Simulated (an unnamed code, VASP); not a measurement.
# CaF2 (Fluorite) in two plane-wave programs, part 2 of 2

One calculation is typed for both programs; each brings its own data sets and cutoff. How far apart do they land?

VASP 6.6.1 and the unnamed code.

So far: The starting structure; the unnamed code: zone-centre phonons, LDA; VASP: zone-centre phonons, LDA.

## (4) Differences

Known differences besides the PAW data sets themselves: the two LDA forms differ slightly; the cutoff is 420 eV in the unnamed code and 520 eV in VASP; the unnamed code makes its cores anew for this functional, VASP keeps those of its LDA data sets; VASP uses finite displacements, the unnamed code perturbation theory. Total energies have different zeros and are not compared.

Compared:

```
          quantity  unnamed  VASP  difference
mode 4 to 6 (cm⁻¹)   273.2  282.2     -3.16 %
mode 7 to 9 (cm⁻¹)   335.6  339.6     -1.17 %
```

## (5) VASP: zone-centre phonons, PBEsol with D3(BJ)

Second derivatives magnify differences that forces hide, and they need a tight electronic threshold. The cell compared in this pair holds 39.14 Å³, against 37.99 Å³ for the pair before.

INCAR

```
SYSTEM = CaF2
PREC = Accurate
ENCUT = 520
EDIFF = 1E-08
NELM = 100
ISMEAR = 0
SIGMA = 0.03
LREAL = .FALSE.
ALGO = Normal
GGA = PS
IVDW = 12
NBANDS = 18
LORBIT = 11
LWAVE = .FALSE.
LCHARG = .FALSE.
KPAR = 4
IBRION = 6
NFREE = 2
POTIM = 0.015
NSW = 1
ISIF = 2
```

POSCAR

```
CaF2
1.0
    0.0000000000      2.6947195304      2.6947195304
    2.6947195304      0.0000000000      2.6947195304
    2.6947195304      2.6947195304      0.0000000000
Ca F
1 2
Direct
    0.0000000000      0.0000000000      0.0000000000
    0.7500000000      0.7500000000      0.7500000000
    0.2500000000      0.2500000000      0.2500000000
```

KPOINTS

```
Automatic mesh
0
Gamma
10 10 10
0 0 0
```

Potentials, in the order of the species: Ca_sv and F (PBE family, release 64).

The run is started by

```console
> mpirun -np 4 vasp_std
```

Numbers of over 12 decimals in the logs are rounded to 6 here.

Output:

```text
[banner, memory and clock lines left out]
running    4 mpi-ranks, on    1 nodes
[...]
|                                                                             |
|               ----> ADVICE to this user running VASP <----                  |
|                                                                             |
|     You enforced a specific xc type in the INCAR file but a different       |
|     [... a line on the potential file left out ...]
|     I HOPE YOU KNOW WHAT YOU ARE DOING!                                     |
|                                                                             |

 LDA part: xc-table for (Slater+PW92), standard interpolation
 POSCAR, INCAR and KPOINTS ok, starting setup
[...]
entering main loop
       N       E                     dE             d eps       ncg     rms          rms(c)
DAV:   1     0.214760297704E+03    0.21476E+03   -0.13639E+04  1692   0.136E+03
DAV:   2    -0.792619764385E+01   -0.22269E+03   -0.21571E+03  2046   0.363E+02
DAV:   3    -0.185844264231E+02   -0.10658E+02   -0.10622E+02  1836   0.849E+01
DAV:   4    -0.189734769651E+02   -0.38905E+00   -0.38869E+00  2806   0.125E+01
[...]
DAV:  13    -0.178935868947E+02    0.25482E-06   -0.31835E-06  2246   0.140E-02    0.318E-03
DAV:  14    -0.178935866106E+02    0.28404E-06   -0.75943E-07  1894   0.752E-03    0.359E-04
DAV:  15    -0.178935866139E+02   -0.32205E-08   -0.25316E-08  1996   0.155E-03
   1 F= -.18338519E+02 E0= -.18338519E+02  d E =-.202549E-32
[... from here on, the cycles between the ionic steps are left out ...]
   2 F= -.18337936E+02 E0= -.18337936E+02  d E =-.192561E-32
   3 F= -.18337936E+02 E0= -.18337936E+02  d E =-.192975E-32
   4 F= -.18337950E+02 E0= -.18337950E+02  d E =-.220765E-32
   5 F= -.18337951E+02 E0= -.18337951E+02  d E =-.216369E-32
 Finite differences progress:
  Degree of freedom:   2/  2
  Displacement:        2/  2
  Total:               4/  4
```

From OUTCAR (step 5):

```text
 Edisp (eV)   -0.44493

 Edisp (eV)   -0.44493

  Total       0.00492     0.00358     0.00358     0.00000    -0.04794     0.00000
  in kB       0.20127     0.14670     0.14670     0.00000    -1.96263     0.00000
  external pressure =        0.16 kB  Pullay stress =        0.00 kB

 POSITION                                       TOTAL-FORCE (eV/Angst)
 -----------------------------------------------------------------------------------
      0.00000      0.00000      0.00000        -0.038507      0.000000      0.000000
      4.02708      4.04208      4.04208         0.076295      0.000000      0.000000
      1.34736      1.34736      1.34736        -0.037788     -0.000000     -0.000000
 -----------------------------------------------------------------------------------
    total drift:                               -0.000880      0.000002      0.000002

  FREE ENERGIE OF THE ION-ELECTRON SYSTEM (eV)
  ---------------------------------------------------
  free  energy   TOTEN  =       -18.3379507296 eV

  energy  without entropy=      -18.3379507296  energy(sigma->0) =      -18.33795073

[... 1 part as in an earlier step ...]

[... 2 further parts left out ...]
[key lines of the parts left out:]
E-fermi :  -0.6215
```

## (6) the unnamed code: zone-centre phonons, PBEsol with D3(BJ)

The same cell, functional, mesh and smearing now go to the unnamed code, which takes its cutoff from its data sets.

input.yaml

```yaml
crystal:
  lattice:
    - [0.0, 2.6947195304, 2.6947195304]
    - [2.6947195304, 0.0, 2.6947195304]
    - [2.6947195304, 2.6947195304, 0.0]
  atoms:
    - { symbol: Ca, position: [0.0, 0.0, 0.0] }
    - { symbol: F, position: [0.75, 0.75, 0.75] }
    - { symbol: F, position: [0.25, 0.25, 0.25] }
hamiltonian:
  xc: pbesol
  pseudopotentials: { kind: paw }
  dispersion: d3bj
kpoints:
  mp_grid: { grid: [10, 10, 10] }
scf:
  occupations: { method: gaussian, width: 0.03 }
phonons:
  method: dfpt
  qpoints: [[0, 0, 0]]
```

The run is started by

```console
> dft run input.yaml --threads 4 --pin off --max-ram 9216MiB --backend cpu --events-out ev --progress --plain --runs-dir out
```

Output:

```text
[...]
Crystal: 3 atoms, lattice volume = 39.135 Å³
Basis set: ecut = 420 eV, 749 PW (Γ), exchange–correlation on 54×54×54 points (8 copies of the dense FFT grid, shifted against one another)
Bands: 16, of which v1, the nominal top of the filled ones, is band 12 counted from 1 (11 counted from 0)
Symmetry: 48 space group operations
k-points: 102 of 1000 (irreducible under 8 space group operations, time reversal used)
[...]
ASR residual per site (eV/Å²): 2.75e-5 6.15e-5 6.15e-5
  Γ frequencies (cm⁻¹): 0.00 0.00 0.00 260.89 260.89 260.89 327.78 327.78 327.78
[...]
--- Phonons (arbitrary-q DFPT): 1 explicit q-point ---
[...]
[key lines of the parts left out:]
SCF converged after 8 iterations
Free energy (F): -3401.329195 eV
Fermi energy:    7.280031 eV
```

Elapsed: 2.1 s, on 4 threads of AMD EPYC 9B45 (Zen 5), shared host; peak memory 0.54 GiB.

## (7) Comparison

What differs besides the data sets and the points named for the pairs above, as far as they apply: the unnamed code makes its cores anew for this functional, VASP keeps those of its PBE data sets; VASP leaves aspherical gradient terms in its spheres out (LASPH is not set), the unnamed code keeps them; the unnamed code takes the dispersion share of the force constants at frozen C6 weights, VASP differentiates the full forces. Total energies have different zeros and are not compared.

The two programs side by side:

```
          quantity  unnamed  VASP  difference
mode 4 to 6 (cm⁻¹)   260.9  268.0     -2.65 %
mode 7 to 9 (cm⁻¹)   327.8  329.8     -0.61 %
```

## (8) Results

```yaml
difference_in_mode_4_to_6_zone_centre_phonons_lda: -3.2 %
difference_in_mode_4_to_6_zone_centre_phonons_pbesol_with_d3_bj: -2.7 %
```

In words: The difference in mode 4 to 6 is -3.2 % (zone-centre phonons, LDA), beyond the 3 % picked in this series as the mark of a large difference. How closely two codes agree says nothing of how well the functional describes the real material.

[Lines on the potential files, build, host, timing and source positions are cut from VASP's logs without a mark.]

[Logs are printed without paths, hosts, clocks, repeated set-up lines and the standing remarks that a program may print on its own settings, such as how far it seeks lower states.]

[Hosts, paths, dates, database ids (printed as entryN), source tags and the programs' standing remarks are cut or masked in the printed files.]
